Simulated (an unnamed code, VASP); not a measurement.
## Cross-check of AlRu between VASP and the unnamed code

Aim: how closely do two programs agree when they are given the same cell, functional and k mesh? The cell is taken from a series of runs on this material, whose earlier steps may have relaxed, scaled, displaced or heated it; both programs get it as it stands.

Calculated with the unnamed code; plane waves, with VASP 6.6.1 beside it; LDA.

## Step 1: The starting structure

It takes space group P4/mmm (No. 123, tetragonal). Conventional cell: a = 3.013 Å, b = 3.013 Å, c = 2.900 Å, α = 90.00°, β = 90.00°, γ = 90.00°. Nearest to Al lie 8 Ru at 2.58 Å. Ru has 8 Al at 2.58 Å nearest. Farther neighbours are not listed.

As a file:

```cif
data_structure
_symmetry_space_group_name_H-M 'P4/mmm'
_symmetry_Int_Tables_number 123
_cell_length_a 3.0127
_cell_length_b 3.0127
_cell_length_c 2.9002
_cell_angle_alpha 90.000
_cell_angle_beta 90.000
_cell_angle_gamma 90.000
_cell_volume 26.32
loop_
_atom_site_label
_atom_site_type_symbol
_atom_site_symmetry_multiplicity
_atom_site_Wyckoff_symbol
_atom_site_fract_x
_atom_site_fract_y
_atom_site_fract_z
_atom_site_occupancy
Al1 Al 1 a 0.00000 0.00000 0.00000 1
Ru1 Ru 1 d 0.50000 0.50000 0.50000 1
```

## Step 2: VASP: zone-centre phonons, LDA

Second derivatives magnify differences that forces hide, and they need a tight electronic threshold.

Lines of VASP's logs that name or quote its potential files are left out.

Input file INCAR:

```
SYSTEM = AlRu
PREC = Accurate
ENCUT = 500
EDIFF = 1E-08
NELM = 120
ISMEAR = 1
SIGMA = 0.2
LREAL = .FALSE.
ALGO = Normal
GGA = PW92
NBANDS = 14
LASPH = .TRUE.
LORBIT = 11
LWAVE = .FALSE.
LCHARG = .FALSE.
ISIF = 2
IBRION = 8
GGA_COMPAT = .FALSE.
KPAR = 2
```

Input file POSCAR:

```
AlRu
1.0
    3.0127111291      0.0000000000      0.0000000000
    0.0000000000      3.0127111291      0.0000000000
    0.0000000000      0.0000000000      2.9001781304
Al Ru
1 1
Direct
    0.0000000000      0.0000000000      0.0000000000
    0.5000000000      0.5000000000      0.5000000000
```

Input file KPOINTS:

```
Automatic mesh
0
Gamma
16 16 16
0 0 0
```

The projector-augmented-wave data sets are Al and Ru_pv (LDA family, release 64).

The run is started by

```console
$ mpirun -np 2 vasp_std
```

Numbers of over 12 decimals in the logs are rounded to 6 here.

Output:

```text
[banner, memory and clock lines left out]
running    2 mpi-ranks, on    1 nodes
 distrk:  each k-point on    1 cores,    2 groups
 distr:  one band on    1 cores,    1 groups

 POSCAR found type information on POSCAR AlRu
 POSCAR found :  2 types and       2 ions
|                                                                             |
|               ----> ADVICE to this user running VASP <----                  |
|                                                                             |
|     You enforced a specific xc type in the INCAR file but a different       |
|     [... a line on the potential file left out ...]
|     I HOPE YOU KNOW WHAT YOU ARE DOING!                                     |
|                                                                             |

 LDA part: xc-table for (Slater(with rela. corr.)+PW92), standard interpolation
 POSCAR, INCAR and KPOINTS ok, starting setup
 FFT: planning ... GRIDC
 FFT: planning ... GRID_SOFT
 FFT: planning ... GRID
 WAVECAR not read
 entering main loop
       N       E                     dE             d eps       ncg     rms          rms(c)
DAV:   1     0.110468877314E+03    0.11047E+03   -0.92621E+03 11740   0.110E+03
DAV:   2    -0.149725252451E+02   -0.12544E+03   -0.11963E+03 12648   0.314E+02
DAV:   3    -0.168220169873E+02   -0.18495E+01   -0.18400E+01 13770   0.404E+01
DAV:   4    -0.168363648024E+02   -0.14348E-01   -0.14343E-01 14700   0.358E+00
DAV:   5    -0.168365884267E+02   -0.22362E-03   -0.22355E-03 14404   0.372E-01    0.127E+01
DAV:   6    -0.162488387223E+02    0.58775E+00   -0.25589E+00 11742   0.184E+01    0.241E+00
DAV:   7    -0.161723217832E+02    0.76517E-01   -0.21422E-01 12078   0.550E+00    0.221E+00
DAV:   8    -0.161520269879E+02    0.20295E-01   -0.23529E-02 14118   0.118E+00    0.202E-01
DAV:   9    -0.161518531661E+02    0.17382E-03   -0.72791E-04 14350   0.162E-01    0.129E-01
DAV:  10    -0.161518321581E+02    0.21008E-04   -0.44426E-05 13668   0.786E-02    0.127E-02
DAV:  11    -0.161518311016E+02    0.10564E-05   -0.46213E-06 14646   0.256E-02    0.667E-03
DAV:  12    -0.161518310072E+02    0.94396E-07   -0.13146E-07 14004   0.345E-03    0.565E-04
DAV:  13    -0.161518310066E+02    0.65893E-09   -0.44974E-09 10610   0.715E-04
   1 F= -.16151831E+02 E0= -.16151384E+02  d E =-.134002E-02
 Linear response reoptimize wavefunctions to high precision
DAV:   1    -0.161518310066E+02   -0.15689E-10   -0.40164E-10 11162   0.200E-04
 Linear response DOF=           4
 Linear response progress:
  Degree of freedom:   1/  4
       N       E                     dE             d eps       ncg     rms          rms(c)
RMM:   1    -0.688223643791E-02   -0.68822E-02    0.52518E-03 37621   0.115E+00
RMM:   2    -0.636313058910E-02    0.51911E-03   -0.42688E-04 30584   0.151E-01    0.643E-02
RMM:   3    -0.628761170894E-02    0.75519E-04   -0.20684E-04 29968   0.861E-02    0.297E-02
RMM:   4    -0.635250045145E-02   -0.64889E-04   -0.99623E-05 31923   0.564E-02    0.738E-03
RMM:   5    -0.635384876953E-02   -0.13483E-05   -0.29954E-06 30624   0.160E-02    0.201E-03
RMM:   6    -0.635778477914E-02   -0.39360E-05   -0.31607E-07 34499   0.451E-03    0.787E-04
RMM:   7    -0.635599254016E-02    0.17922E-05   -0.33758E-08 33115   0.134E-03    0.109E-04
RMM:   8    -0.635609935045E-02   -0.10681E-06   -0.80556E-09 34842   0.340E-04    0.853E-05
RMM:   9    -0.635619651133E-02   -0.97161E-07   -0.52777E-09 37109   0.105E-04    0.159E-05
RMM:  10    -0.635620292703E-02   -0.64157E-08   -0.27471E-09 36547   0.506E-05    0.310E-06
 first order change of Fermi-energy   0.15476E-03
 force on displaced ion       1 direction 1 :  -7.814   0.000   0.000
 Linear response progress:
  Degree of freedom:   2/  4
       N       E                     dE             d eps       ncg     rms          rms(c)
RMM:   1    -0.607552033986E-02   -0.60755E-02    0.24962E-03 20933   0.103E+00
RMM:   2    -0.565560993644E-02    0.41991E-03   -0.33151E-04 16800   0.133E-01    0.577E-02
RMM:   3    -0.561133292051E-02    0.44277E-04   -0.13498E-04 16657   0.715E-02    0.281E-02
RMM:   4    -0.567091231984E-02   -0.59579E-04   -0.74373E-05 17671   0.499E-02    0.664E-03
RMM:   5    -0.567328338681E-02   -0.23711E-05   -0.20422E-06 17098   0.134E-02    0.165E-03
RMM:   6    -0.567556132202E-02   -0.22779E-05   -0.15791E-07 19464   0.343E-03    0.648E-04
RMM:   7    -0.567439126825E-02    0.11701E-05   -0.16638E-08 18231   0.102E-03    0.940E-05
RMM:   8    -0.567449135920E-02   -0.10009E-06   -0.33283E-09 19370   0.276E-04    0.647E-05
RMM:   9    -0.567458277906E-02   -0.91420E-07   -0.83882E-10 20498   0.912E-05    0.169E-05
RMM:  10    -0.567458242168E-02    0.35738E-09   -0.17165E-09 20457   0.394E-05    0.219E-06
 first order change of Fermi-energy  -0.24914E-03
 force on displaced ion       1 direction 3 :  -0.000   0.000  -7.407
 Linear response progress:
  Degree of freedom:   3/  4
       N       E                     dE             d eps       ncg     rms          rms(c)
RMM:   1    -0.534894206199E+00   -0.53489E+00    0.42315E+00 21389   0.643E+01
RMM:   2    -0.644365621621E+00   -0.10947E+00   -0.12129E-01 30272   0.308E+00    0.159E-01
RMM:   3    -0.644660166251E+00   -0.29454E-03   -0.21445E-03 35134   0.359E-01    0.899E-02
RMM:   4    -0.644260762204E+00    0.39940E-03   -0.22152E-04 35435   0.137E-01    0.203E-02
RMM:   5    -0.644186240226E+00    0.74522E-04   -0.17609E-05 37863   0.350E-02    0.105E-02
RMM:   6    -0.644122102921E+00    0.64137E-04   -0.17887E-06 38084   0.105E-02    0.656E-04
RMM:   7    -0.644124267707E+00   -0.21648E-05   -0.37285E-07 40456   0.248E-03    0.360E-04
RMM:   8    -0.644127500708E+00   -0.32330E-05   -0.22181E-07 40571   0.953E-04    0.120E-04
RMM:   9    -0.644128495345E+00   -0.99464E-06   -0.72409E-08 41383   0.539E-04    0.599E-05
RMM:  10    -0.644129537818E+00   -0.10425E-05   -0.89720E-08 41728   0.385E-04    0.820E-06
RMM:  11    -0.644129543776E+00   -0.59579E-08   -0.59517E-08 45144   0.272E-04    0.421E-06
 first order change of Fermi-energy   0.79305E-03
 force on displaced ion       2 direction 1 :  -7.815   0.000   0.000
 Linear response progress:
  Degree of freedom:   4/  4
       N       E                     dE             d eps       ncg     rms          rms(c)
RMM:   1    -0.528922088856E+00   -0.52892E+00    0.40929E+00 11986   0.639E+01
RMM:   2    -0.636569603401E+00   -0.10765E+00   -0.11843E-01 16857   0.303E+00    0.149E-01
RMM:   3    -0.636726057442E+00   -0.15645E-03   -0.21871E-03 19455   0.356E-01    0.838E-02
RMM:   4    -0.636197258068E+00    0.52880E-03   -0.20974E-04 19674   0.134E-01    0.204E-02
RMM:   5    -0.636130322704E+00    0.66935E-04   -0.16265E-05 20654   0.333E-02    0.904E-03
RMM:   6    -0.636088831160E+00    0.41492E-04   -0.16255E-06 21219   0.971E-03    0.920E-04
RMM:   7    -0.636090080351E+00   -0.12492E-05   -0.34768E-07 21812   0.231E-03    0.419E-04
RMM:   8    -0.636091555049E+00   -0.14747E-05   -0.15048E-07 22704   0.945E-04    0.160E-04
RMM:   9    -0.636092147707E+00   -0.59266E-06   -0.87287E-08 22315   0.541E-04    0.672E-05
RMM:  10    -0.636093386104E+00   -0.12384E-05   -0.44875E-08 23537   0.366E-04    0.718E-06
RMM:  11    -0.636093272237E+00    0.11387E-06   -0.42688E-08 25189   0.249E-04    0.370E-06
RMM:  12    -0.636093218540E+00    0.53697E-07   -0.26853E-08 24934   0.213E-04    0.866E-07
RMM:  13    -0.636093202242E+00    0.16298E-07   -0.31937E-08 25286   0.191E-04    0.946E-07
RMM:  14    -0.636093212361E+00   -0.10118E-07   -0.25869E-08 24621   0.181E-04    0.340E-07
RMM:  15    -0.636093217460E+00   -0.50999E-08   -0.27099E-08 24342   0.174E-04    0.186E-07
 first order change of Fermi-energy   0.21929E-02
 force on displaced ion       2 direction 3 :   0.000  -0.000  -7.410
 Linear response finished
```

OUTCAR, selected parts (step 2):

```text
ion  position               nearest neighbor table
   1  0.000  0.000  0.000-   2 2.58   2 2.58   2 2.58   2 2.58   2 2.58   2 2.58   2 2.58   2 2.58

  LATTYP: Found a simple tetragonal cell.
 ALAT       =     3.0127111291
 C/A-ratio  =     0.9626472656

 Subroutine GETGRP returns: Found 16 space group operations
 (whereof 16 operations were pure point group operations)

The static configuration has the point symmetry D_4h.

 Found    405 irreducible k-points:

   k-points           NKPTS =    405   k-points in BZ     NKDIM =    405   number of bands    NBANDS=     14

   dimension x,y,z NGX =    24 NGY =   24 NGZ =   24
   dimension x,y,z NGXF=    48 NGYF=   48 NGZF=   48

   ENCUT  =  500.0 eV  36.75 Ry    6.06 a.u.   5.49  5.49  5.29*2*pi/ulx,y,z

   NELECT =      17.0000    total number of electrons

 k-points in reciprocal lattice and weights: Automatic mesh
   0.00000000  0.00000000  0.00000000       0.000
   0.06250000  0.00000000  0.00000000       0.001
   0.12500000  0.00000000  0.00000000       0.001
   0.18750000  0.00000000  0.00000000       0.001
   0.25000000  0.00000000  0.00000000       0.001
   0.31250000  0.00000000  0.00000000       0.001
   0.37500000  0.00000000  0.00000000       0.001
   0.43750000  0.00000000  0.00000000       0.001
   0.50000000  0.00000000  0.00000000       0.000
[...]
0.50000000  0.43750000  0.50000000       0.001
   0.50000000  0.50000000  0.50000000       0.000

 average (electrostatic) potential at core
       1 -66.5838       2 -68.2060

  Total       -1.0588403     -1.0588403      0.0691739      0.0000000     -0.0000000      0.0000000
  in kB      -64.4468014    -64.4468014      4.2103033      0.0000000     -0.0000000      0.0000000
  external PRESSURE =     -41.5610998 kB  Pullay stress =       0.0000000 kB

  energy-cutoff  :      500.00
  volume of cell :       26.32
      direct lattice vectors                 reciprocal lattice vectors
     3.012711129  0.000000000  0.000000000     0.331926945  0.000000000  0.000000000
     0.000000000  3.012711129  0.000000000     0.000000000  0.331926945  0.000000000
     0.000000000  0.000000000  2.900178130     0.000000000  0.000000000  0.344806407

 POSITION                                       TOTAL-FORCE (eV/Angst)
 -----------------------------------------------------------------------------------
      0.00000      0.00000      0.00000         0.000000      0.000000      0.000000
      1.50636      1.50636      1.45009         0.000000      0.000000      0.000000
 -----------------------------------------------------------------------------------
    total drift:                                0.000000     -0.000000     -0.000000

 Eigenvectors and eigenvalues of the dynamical matrix
 ----------------------------------------------------

   1 f  =    9.469684 THz    59.499777 2PiTHz  315.874647 cm-1    39.163447 meV
             X         Y         Z           dx          dy          dz
      0.000000  0.000000  0.000000     0.888412    0.000000   -0.000000
      1.506356  1.506356  1.450089    -0.459047   -0.000000    0.000000

   2 f  =    9.469684 THz    59.499777 2PiTHz  315.874647 cm-1    39.163447 meV
             X         Y         Z           dx          dy          dz
      0.000000  0.000000  0.000000     0.000000   -0.888412   -0.000000
      1.506356  1.506356  1.450089    -0.000000    0.459047    0.000000

   3 f  =    9.220134 THz    57.931809 2PiTHz  307.550559 cm-1    38.131392 meV
             X         Y         Z           dx          dy          dz
      0.000000  0.000000  0.000000     0.000000   -0.000000    0.888387
      1.506356  1.506356  1.450089    -0.000000    0.000000   -0.459096

   4 f/i=    0.000220 THz     0.001385 2PiTHz    0.007352 cm-1     0.000912 meV
             X         Y         Z           dx          dy          dz
      0.000000  0.000000  0.000000     0.266963   -0.373437   -0.000000
      1.506356  1.506356  1.450089     0.516664   -0.722727    0.000000

   5 f/i=    0.000220 THz     0.001385 2PiTHz    0.007352 cm-1     0.000912 meV
             X         Y         Z           dx          dy          dz
      0.000000  0.000000  0.000000    -0.373437   -0.266963   -0.000000
      1.506356  1.506356  1.450089    -0.722727   -0.516664    0.000000

   6 f/i=    0.000723 THz     0.004541 2PiTHz    0.024106 cm-1     0.002989 meV
             X         Y         Z           dx          dy          dz
      0.000000  0.000000  0.000000    -0.000000    0.000000   -0.459096
      1.506356  1.506356  1.450089     0.000000    0.000000   -0.888387

 ELASTIC MODULI CONTR FROM IONIC RELAXATION (kBar)
 Direction    XX          YY          ZZ          XY          YZ          ZX
 --------------------------------------------------------------------------------
 XX           0.0000      0.0000      0.0000      0.0000      0.0000      0.0000
 YY           0.0000      0.0000      0.0000      0.0000      0.0000      0.0000
 ZZ           0.0000      0.0000      0.0000      0.0000      0.0000      0.0000
 XY           0.0000      0.0000      0.0000      0.0000      0.0000      0.0000
 YZ           0.0000      0.0000      0.0000      0.0000      0.0000      0.0000
 ZX           0.0000      0.0000      0.0000      0.0000      0.0000      0.0000
 --------------------------------------------------------------------------------
```

This run has no spin polarisation. Its electron count is odd, so without a moment it is a metal by construction.

(Continued in part 2 of 2.)

[Lines on the potential files, build, host, timing and source positions are cut from VASP's logs without a mark.]

[Logs are printed without paths, hosts, clocks, repeated set-up lines and the standing remarks that a program may print on its own settings, such as how far it seeks lower states.]

[Hosts, paths, dates, database ids (printed as entryN), source tags and the programs' standing remarks are cut or masked in the printed files.]

[VASP runs that did not converge can be left out without a line of their own.]
